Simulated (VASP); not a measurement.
# Ta2O5 (I-42m) in VASP: a series of runs

Runs on Ta2O5. Level: PBEsol. Tasks: single point.

Everything below comes from runs of VASP 6.6.1. Logs are shortened: lines on timing, memory, paths and dates and some standing lists are left out, and cuts for length are marked.

## Step 1: The cell of the first run

The structure is tetragonal, space group I-42m (No. 121). Conventional cell: a = 5.241 Å, b = 5.241 Å, c = 9.583 Å, α = 90.00°, β = 90.00°, γ = 90.00°. Ta (site symmetry 2mm) has 5 O at 1.90 to 2.01 Å within 2.5 Å. Within 2.5 Å of O (site symmetry -42m) lie 2 Ta at 1.92 Å. Within 2.5 Å of O (site symmetry m) lie 2 Ta at 1.90 to 2.01 Å.

## Step 2: Single point, PBEsol (atoms displaced along a vibrational mode, then relaxed in part)

INCAR

```
SYSTEM = Ta2O5
PREC = Accurate
ENCUT = 600
EDIFF = 1E-6
ISMEAR = 0
SIGMA = 0.05
LREAL = .FALSE.
LASPH = .TRUE.
NELM = 120
ALGO = Normal
ISIF = 2
LWAVE = .FALSE.
LCHARG = .FALSE.
GGA = PS
NBANDS = 35
GGA_COMPAT = .FALSE.
```

KPOINTS

```
regular mesh
0
G
  8 8 8
  0 0 0
```

POSCAR

```
Ta2O5
1.0
   -2.6203668213      2.6203668213      4.7914432318
    2.6203668213     -2.6203668213      4.7914432318
    2.6203668213      2.6203668213     -4.7914432318
Ta O
2 5
Direct
    0.1998781933      0.1998781933      0.0000000000
    0.8001218067      0.8001218067      0.0000000000
    0.0000000000      0.0000000000      0.0000000000
    0.5163084756      0.0563546450      0.0000000000
    0.0563546450      0.5163084756      0.0000000000
   -0.0563546450     -0.0563546450      0.4599538306
    0.4836915244      0.4836915244      0.5400461694
```

Potentials or basis: VASP PAW PBE potentials, release 64 (Ta_pv, O).

Command:

```
$ cat potpaw_PBE.64/Ta_pv/POTCAR potpaw_PBE.64/O/POTCAR > POTCAR
$ mpirun -np 1 vasp_std > vasp.out
```

OUTCAR:

```text
SYSTEM = Ta2O5
   PREC = Accurate
   ENCUT = 600
   EDIFF = 1E-6
   ISMEAR = 0
   LREAL = .FALSE.
   LASPH = .TRUE.
   NELM = 120
   ISIF = 2
   GGA = PS

 ion  position               nearest neighbor table
   1  0.200  0.200  0.000-   4 1.90   5 1.90   3 1.92   7 2.01   6 2.01
   2  0.800  0.800  0.000-   7 1.90   6 1.90   3 1.92   4 2.01   5 2.01
   3  0.000  0.000  0.000-   1 1.92   2 1.92
   4  0.516  0.056  0.000-   1 1.90   2 2.01
   5  0.056  0.516  0.000-   1 1.90   2 2.01
   6  0.944  0.944  0.460-   2 1.90   1 2.01
   7  0.484  0.484  0.540-   2 1.90   1 2.01

  LATTYP: Found a body centered tetragonal cell.
 ALAT       =     5.2407336426
 C/A-ratio  =     1.8285391163

  Lattice vectors:

 A1 = (  -2.6203668213,   2.6203668213,   4.7914432318)
 A2 = (   2.6203668213,  -2.6203668213,   4.7914432318)
 A3 = (   2.6203668213,   2.6203668213,  -4.7914432318)

Analysis of symmetry for initial positions (statically):
=====================================================================
 Subroutine PRICEL returns:
 Original cell was already a primitive cell.

 Routine SETGRP: Setting up the symmetry group for a
 body centered tetragonal supercell.

 Subroutine GETGRP returns: Found  8 space group operations
 (whereof  8 operations were pure point group operations)
 out of a pool of 16 trial point group operations.

The static configuration has the point symmetry D_2d.

Analysis of symmetry for dynamics (positions and initial velocities):
=====================================================================
 Subroutine PRICEL returns:
 Original cell was already a primitive cell.

 Routine SETGRP: Setting up the symmetry group for a
 body centered tetragonal supercell.

 Subroutine GETGRP returns: Found  8 space group operations
 (whereof  8 operations were pure point group operations)
 out of a pool of 16 trial point group operations.

The dynamic configuration has the point symmetry D_2d.

 Subroutine INISYM returns: Found  8 space group operations
 (whereof  8 operations are pure point group operations),
 and found     1 'primitive' translations

----------------------------------------------------------------------------------------

                                     Primitive cell

  volume of cell :     131.5984

  direct lattice vectors                    reciprocal lattice vectors
    -2.620366821  2.620366821  4.791443232     0.000000000  0.190812979  0.104352692
     2.620366821 -2.620366821  4.791443232     0.190812979  0.000000000  0.104352692
     2.620366821  2.620366821 -4.791443232     0.190812979  0.190812979  0.000000000

  length of vectors
     6.057274371  6.057274371  6.057274371     0.217483511  0.217483511  0.269850303

  position of ions in fractional coordinates (direct lattice)
     0.199878193  0.199878193  0.000000000
     0.800121807  0.800121807  0.000000000
     0.000000000  0.000000000  0.000000000
     0.516308476  0.056354645  0.000000000
     0.056354645  0.516308476  0.000000000
     0.943645355  0.943645355  0.459953831
     0.483691524  0.483691524  0.540046169

  ion indices of the primitive-cell ions
   primitive index   ion index
                 1           1
                 2           2
                 3           3
                 4           4
                 5           5
                 6           6
                 7           7

----------------------------------------------------------------------------------------

 KPOINTS: regular mesh

Automatic generation of k-mesh.
 Grid dimensions read from file:
 generate k-points for:    8    8    8

 Generating k-lattice:

  Cartesian coordinates                     Fractional coordinates (reciprocal lattice)
     0.000000000  0.023851622  0.013044087     0.125000000  0.000000000  0.000000000
     0.023851622  0.000000000  0.013044087     0.000000000  0.125000000  0.000000000
     0.023851622  0.023851622  0.000000000     0.000000000  0.000000000  0.125000000

  Length of vectors
     0.027185439  0.027185439  0.033731288

  Shift w.r.t. Gamma in fractional coordinates (k-lattice)
     0.000000000  0.000000000  0.000000000

 Subroutine IBZKPT returns following result:
 ===========================================

 Found     59 irreducible k-points:

 Following reciprocal coordinates:
            Coordinates               Weight
  0.000000  0.000000  0.000000      1.000000
  0.125000  0.000000  0.000000      8.000000
  0.250000  0.000000  0.000000      8.000000
  0.375000  0.000000 -0.000000      8.000000
  0.500000  0.000000  0.000000      4.000000
  0.125000  0.125000  0.000000      8.000000
[... 16 lines left out ...]
  0.250000  0.125000  0.125000     16.000000
  0.375000  0.125000  0.125000      8.000000
 [... further k-points ...]
   k-points           NKPTS =     59   k-points in BZ     NKDIM =     59   number of bands    NBANDS=     35
   number of dos      NEDOS =    301   number of ions     NIONS =      7
   total plane-waves  NPLWV = 110592
   dimension x,y,z NGX =    48 NGY =   48 NGZ =   48
   dimension x,y,z NGXF=    96 NGYF=   96 NGZF=   96
   ions per type =               2   5
   NGX,Y,Z   is equivalent  to a cutoff of  13.17, 13.17, 13.17 a.u.
   NGXF,Y,Z  is equivalent  to a cutoff of  26.35, 26.35, 26.35 a.u.
 SYSTEM =  Ta2O5
   PREC   = accura    normal or accurate (medium, high low for compatibility)
   ISTART =      0    job   : 0-new  1-cont  2-samecut
   ICHARG =      2    charge: 1-file 2-atom 10-const
   ISPIN  =      1    spin polarized calculation?
   LNONCOLLINEAR =      F non collinear calculations
   LSORBIT =      F    spin-orbit coupling
   LASPH  =      T    aspherical Exc in radial PAW
   ENCUT  =  600.0 eV  44.10 Ry    6.64 a.u.  12.10 12.10 12.10*2*pi/ulx,y,z
   NELM   =    120;   NELMIN=  2; NELMDL= -5     # of ELM steps
   EDIFF  = 0.1E-05   stopping-criterion for ELM
   LREAL  =      F    real-space projection
   EDIFFG = 0.1E-04   stopping-criterion for IOM
   NSW    =      0    number of steps for IOM
   IBRION =     -1    ionic relax: 0-MD 1-quasi-New 2-CG
   NFREE  =      0    steps in history (QN), initial steepest desc. (CG)
   ISIF   =      2    stress and relaxation
   ISYM   =      2    0-nonsym 1-usesym 2-fastsym
   POTIM  = 0.5000    time-step for ionic-motion
   TEBEG  =    0.0;   TEEND  =   0.0 temperature during run
   PSTRESS=    0.0 pullay stress
   NELECT =      52.0000    total number of electrons
   NUPDOWN=      -1.0000    fix difference up-down
   EMIN   =  10.00;   EMAX   =-10.00  energy-range for DOS
   EFERMI =   0.00;   METHOD = LEGACY
   ISMEAR =     0;   SIGMA  =   0.05  broadening in eV -4-tet -1-fermi 0-gaus
   EFERMI_NEDOS =   21; number of points for ismear=-14 and -15
   IALGO  =     38    algorithm
   IMIX   =      4    mixing-type and parameters
     AMIX     =   0.40;   BMIX     =  1.00
     AMIX_MAG =   1.60;   BMIX_MAG =  1.00
  volume/ion in A,a.u.               =      18.80       126.87
  Fermi-wavevector in a.u.,A,eV,Ry     =   1.201321  2.270168 19.635552  1.443172
  Thomas-Fermi vector in A             =   2.337133
   LORBIT       =      0    0 simple, 1 ext, 2 COOP (PROOUT), +10 PAW based schemes
   GGA     = PS    functional components
   LHFCALC =     F    Hartree Fock is set to
   AEXX    =    0.0000 exact exchange contribution
   IVDW    =     0    specifies the selected vdW correction
   LEPSILON=     F    determine dielectric tensor
   LRPA    =     F    only Hartree local field effects (RPA)
 non-spin polarized calculation
 Gauss-broadening in eV      SIGMA  =   0.05
  energy-cutoff  :      600.00
  volume of cell :      131.60
 maximum number of plane-waves:      4427
   NGX = 25   NGY = 25   NGZ = 25

 number of electron      51.9999997 magnetization

 Free energy of the ion-electron system (eV)
  ---------------------------------------------------
  ext. energy  EPLUGINS =         0.00000000
  ---------------------------------------------------
  free energy    TOTEN  =       -70.34623118 eV

  energy without entropy =      -70.34623118  energy(sigma->0) =      -70.34623118

 E-fermi :  -0.6595     XC(G=0):  -8.2958

 val. band max:       -0.8662306913   @ k =   0.5000   0.5000   0.5000
 cond. band min:       1.3371258764   @ k =   0.0000   0.0000   0.0000
 fundamental gap:      2.2033565677
 Fermi energy:        -0.6595069834

 k-point     1 :       0.0000    0.0000    0.0000
  band No.  band energies     occupation
      1     -35.5378      2.00000
      2     -35.4551      2.00000
      3     -35.4057      2.00000
      4     -35.4057      2.00000
      5     -35.2684      2.00000
      6     -35.2684      2.00000
[... 27 lines left out ...]
     34       5.4885      0.00000
     35       6.0327      0.00000

 k-point     2 :       0.1250    0.0000    0.0000
  band No.  band energies     occupation
      1     -35.5377      2.00000
      2     -35.4567      2.00000
      3     -35.4024      2.00000
      4     -35.4015      2.00000
      5     -35.2716      2.00000
      6     -35.2716      2.00000
[... 27 lines left out ...]
     34       5.3996      0.00000
     35       6.1552      0.00000

 k-point     3 :       0.2500    0.0000    0.0000
  band No.  band energies     occupation
      1     -35.5376      2.00000
      2     -35.4596      2.00000
      3     -35.3936      2.00000
      4     -35.3916      2.00000
      5     -35.2802      2.00000
      6     -35.2799      2.00000
[... 27 lines left out ...]
     34       5.1474      0.00000
     35       6.2200      0.00000
[... 723 lines left out ...]
 k-point    23 :       0.2500    0.1250    0.1250
  band No.  band energies     occupation
      1     -35.5366      2.00000
      2     -35.4601      2.00000
      3     -35.4058      2.00000
      4     -35.3848      2.00000
      5     -35.2877      2.00000
      6     -35.2684      2.00000
[... 27 lines left out ...]
     34       5.4051      0.00000
     35       6.1032      0.00000

 k-point    24 :       0.3750    0.1250    0.1250
  band No.  band energies     occupation
      1     -35.5363      2.00000
      2     -35.4606      2.00000
      3     -35.3969      2.00000
      4     -35.3961      2.00000
      5     -35.2770      2.00000
      6     -35.2766      2.00000
[... 27 lines left out ...]
     34       5.5586      0.00000
     35       6.4072      0.00000

 [... further k-points ...]

------------------------ aborting loop because EDIFF is reached ----------------------------------------

  FORCE on cell =-STRESS in cart. coord.  units (eV):
  Direction    XX          YY          ZZ          XY          YZ          ZX
  --------------------------------------------------------------------------------------
  -------------------------------------------------------------------------------------
  Total       -5.6809326     -5.6809326     -3.2220292      0.0000000      0.0000000      0.0000000
  in kB      -69.1639351    -69.1639351    -39.2274010      0.0000000      0.0000000      0.0000000
  external PRESSURE =     -59.1850904 kB  Pullay stress =       0.0000000 kB

 VOLUME and BASIS-vectors are now :
 -----------------------------------------------------------------------------
  energy-cutoff  :      600.00
  volume of cell :      131.60
      direct lattice vectors                 reciprocal lattice vectors
    -2.620366821  2.620366821  4.791443232     0.000000000  0.190812979  0.104352692
     2.620366821 -2.620366821  4.791443232     0.190812979  0.000000000  0.104352692
     2.620366821  2.620366821 -4.791443232     0.190812979  0.190812979  0.000000000

 POSITION                                       TOTAL-FORCE (eV/Angst)
 -----------------------------------------------------------------------------------
      0.00000      0.00000      1.91541        -0.000000     -0.000000     -0.026272
      0.00000      0.00000      7.66748         0.000000      0.000000      0.026272
      0.00000      0.00000      0.00000        -0.000000      0.000000     -0.000000
     -1.20525      1.20525      2.74388        -0.051031      0.051031      0.054615
      1.20525     -1.20525      2.74388         0.051031     -0.051031      0.054615
      1.20525      1.20525      6.83900         0.051031      0.051031     -0.054615
      1.41512      1.41512      2.04756        -0.051031     -0.051031     -0.054615
 -----------------------------------------------------------------------------------
    total drift:                                0.000000      0.000000      0.000000

  FREE ENERGIE OF THE ION-ELECTRON SYSTEM (eV)
  ---------------------------------------------------
  free  energy   TOTEN  =       -70.3462311782 eV

  energy  without entropy=      -70.3462311782  energy(sigma->0) =      -70.34623118
```

Wall time 9.5 min (1 thread of Oxide Virtual Turin-like, shared host); peak memory 0.45 GiB.

What came out:

```yaml
Free_energy: -70.3462 eV
Pressure: -5.9 GPa
Largest_force: 0.091 eV/Å
Band_gap_on_the_k_mesh: 2.20 eV (least direct gap 2.23 eV)
```

Forces in eV/Å, atoms in the order of the input:
```
Ta   0.000  0.000 -0.026
Ta   0.000  0.000  0.026
O    0.000  0.000  0.000
O   -0.051  0.051  0.055
O    0.051 -0.051  0.055
O    0.051  0.051 -0.055
O   -0.051 -0.051 -0.055
```

Levels at points of the mesh, in eV from the valence-band top:
```tsv
k point	band 22	band 23	band 24	band 25	band 26	band 27	band 28	band 29	band 30	band 31
(0.00, 0.00, 0.00)	-1.74	-1.74	-0.90	-0.90	-0.02	2.20	3.79	3.79	4.11	4.89
(0.50, 0.00, 0.00)	-1.97	-1.51	-1.38	-0.58	-0.53	3.18	3.18	4.36	4.66	4.87
(0.50, 0.50, 0.00)	-2.17	-1.93	-1.90	-1.09	-1.06	3.49	4.23	4.82	4.82	4.89
(0.50, 0.50, 0.50)	-1.50	-1.50	-0.98	-0.98	0.00	2.31	4.15	4.15	5.24	5.87
```

Caveat: the cell differs from its parent crystal (atoms displaced along a vibrational mode, then relaxed in part); the cell stands under tension; the PAW data sets were made with another functional, which shifts forces and pressure a little; spin-orbit coupling is left out, which moves the levels of the heavy elements.

## Step 3: Single point, PBEsol

INCAR

```
PREC = Accurate
ENCUT = 520
EDIFF = 1E-6
ISMEAR = 0
SIGMA = 0.05
LREAL = F
LASPH = T
NELM = 120
ALGO = Normal
ISIF = 2
LWAVE = F
LCHARG = T
GGA = PS
LELF = T
LVHAR = T
NBANDS = 35
GGA_COMPAT = F
```

KPOINTS

```
Automatic mesh
0
Gamma
  8 8 8
```

POSCAR

```
Ta2O5
1.0
   -2.6203668213      2.6203668213      4.7914432318
    2.6203668213     -2.6203668213      4.7914432318
    2.6203668213      2.6203668213     -4.7914432318
Ta O
2 5
Direct
    0.1998781899      0.1998781899      0.0000000000
    0.8001217618      0.8001217618      0.0000000000
    0.0000000000      0.0000000000      0.0000000000
    0.4836913662     -0.0563547787      0.0000000000
   -0.0563547787      0.4836913662      0.0000000000
    0.0563547787      0.0563547787      0.5400461449
    0.5163084529      0.5163084529      0.4599535417
```

Potentials or basis: VASP PAW PBE potentials, release 64 (Ta_pv, O).

Command:

```
$ cat potpaw_PBE.64/Ta_pv/POTCAR potpaw_PBE.64/O/POTCAR > POTCAR
$ mpirun -np 1 vasp_std > vasp.out
```

Wall time 13 min (1 thread of Oxide Virtual Turin-like, shared host); peak memory 0.42 GiB.

The run converged. Its results:

```yaml
Free_energy: -70.3341 eV
Pressure: -5.8 GPa
Largest_force: 0.092 eV/Å
Band_gap_on_the_k_mesh: 2.20 eV (least direct gap 2.22 eV)
```

Forces in eV/Å, atoms in the order of the input:
```
Ta   0.000  0.000 -0.026
Ta   0.000  0.000  0.026
O    0.000  0.000  0.000
O    0.052 -0.052 -0.056
O   -0.052  0.052 -0.056
O   -0.052 -0.052  0.056
O    0.052  0.052  0.056
```

Stress tensor (GPa, compression positive):
```
-6.79  0.00  0.00
 0.00 -6.79  0.00
 0.00  0.00 -3.80
```

Levels at points of the mesh, in eV from the valence-band top:
| k point | band 22 | band 23 | band 24 | band 25 | band 26 | band 27 | band 28 | band 29 | band 30 | band 31 |
| --- | --- | --- | --- | --- | --- | --- | --- | --- | --- | --- |
| (0.00, 0.00, 0.00) | -1.74 | -1.74 | -0.90 | -0.90 | -0.02 | 2.20 | 3.79 | 3.79 | 4.11 | 4.89 |
| (0.50, 0.00, 0.00) | -1.97 | -1.51 | -1.38 | -0.58 | -0.53 | 3.17 | 3.18 | 4.36 | 4.66 | 4.87 |
| (0.50, 0.50, 0.00) | -2.17 | -1.93 | -1.90 | -1.09 | -1.06 | 3.49 | 4.23 | 4.82 | 4.82 | 4.89 |
| (0.50, 0.50, 0.50) | -1.51 | -1.51 | -0.98 | -0.98 | 0.00 | 2.31 | 4.15 | 4.15 | 5.24 | 5.87 |

Caveat: the cell stands under tension; the PAW data sets were made with another functional, which shifts forces and pressure a little; spin-orbit coupling is left out, which moves the levels of the heavy elements. A k mesh can miss the band edges.

## Step 4: Single point, PBEsol

INCAR

```
ALGO = Normal ; EDIFF = 1E-6
ENCUT = 520 ; GGA = PS
GGA_COMPAT = F ; ISIF = 2
ISMEAR = 0 ; LASPH = T
LCHARG = F ; LREAL = F
LWAVE = F ; NBANDS = 35
NELM = 120 ; PREC = Accurate
SIGMA = 0.05
```

KPOINTS

```
k-points
0
Gamma
  8 8 8
```

POSCAR

```
Ta2O5
1.0
   -2.6203668213      2.6203668213      4.7914432318
    2.6203668213     -2.6203668213      4.7914432318
    2.6203668213      2.6203668213     -4.7914432318
Ta O
2 5
Direct
    0.1981037767      0.1981037767      0.0000000000
    0.8018962793      0.8018962793      0.0000000000
    0.0000000000      0.0000000000      0.0000000000
    0.4891625756     -0.0376449648      0.0000000000
   -0.0376449648      0.4891625756      0.0000000000
    0.0376449648      0.0376449648      0.5268075404
    0.5108374344      0.5108374344      0.4731925278
```

Command:

```
$ cat potpaw_PBE.64/Ta_pv/POTCAR potpaw_PBE.64/O/POTCAR > POTCAR
$ mpirun -np 1 vasp_std > vasp.out
```

Wall time 10 min (1 thread of Oxide Virtual Turin-like, shared host); peak memory 0.42 GiB.

The run converged. Its results:

* Free energy: -70.2589 eV
* Pressure: -2.4 GPa
* Largest force: 0.275 eV/Å
* Band gap on the k mesh: 1.90 eV (least direct gap 1.91 eV)

Forces in eV/Å, atoms in the order of the input:
```
Ta   0.000  0.000  0.052
Ta   0.000  0.000 -0.052
O    0.000  0.000  0.000
O    0.030 -0.030 -0.271
O   -0.030  0.030 -0.271
O   -0.030 -0.030  0.271
O    0.030  0.030  0.271
```

Stress tensor (GPa, compression positive):
```
-2.95  0.00  0.00
 0.00 -2.95  0.00
 0.00  0.00 -1.24
```

Levels at points of the mesh, in eV from the valence-band top:
```
           k point  band 23  band 24  band 25  band 26  band 27  band 28  band 29  band 30
(0.00, 0.00, 0.00)    -1.71    -1.15    -1.15    -0.01     1.90     2.95     2.95     3.42
(0.50, 0.00, 0.00)    -2.05    -1.71    -0.69    -0.67     3.05     3.23     4.23     4.43
(0.50, 0.50, 0.00)    -2.22    -2.21    -1.58    -1.51     2.78     4.21     4.42     4.75
(0.50, 0.50, 0.50)    -1.55    -1.15    -1.15     0.00     2.01     4.17     4.17     5.19
```

Caveat: the PAW data sets were made with another functional, which shifts forces and pressure a little; spin-orbit coupling is left out, which moves the levels of the heavy elements.

## Step 5: The runs side by side

| cell | cutoff (eV) | gap on the mesh (eV) | pressure (GPa) | largest force (eV/Å) |
| --- | --- | --- | --- | --- |
| as given, atomic positions A | 600 | 2.20 | -5.9 | 0.09 |
| as given, atomic positions A | 520 | 2.20 | -5.8 | 0.09 |
| as given, atomic positions B | 520 | 1.90 | -2.4 | 0.27 |

Alike in all rows: task single point; level PBEsol; potentials or basis VASP PAW PBE potentials, release 64 (Ta_pv, O); no spin polarisation; k mesh 8 × 8 × 8; smearing gaussian 0.05 eV.

Caveats: the PAW data sets were made with another functional, which shifts forces and pressure a little; spin-orbit coupling is left out, which moves the levels of the heavy elements; the cell stands under tension (at least some runs).

Absolute energies hang on the potentials; compare differences alone.
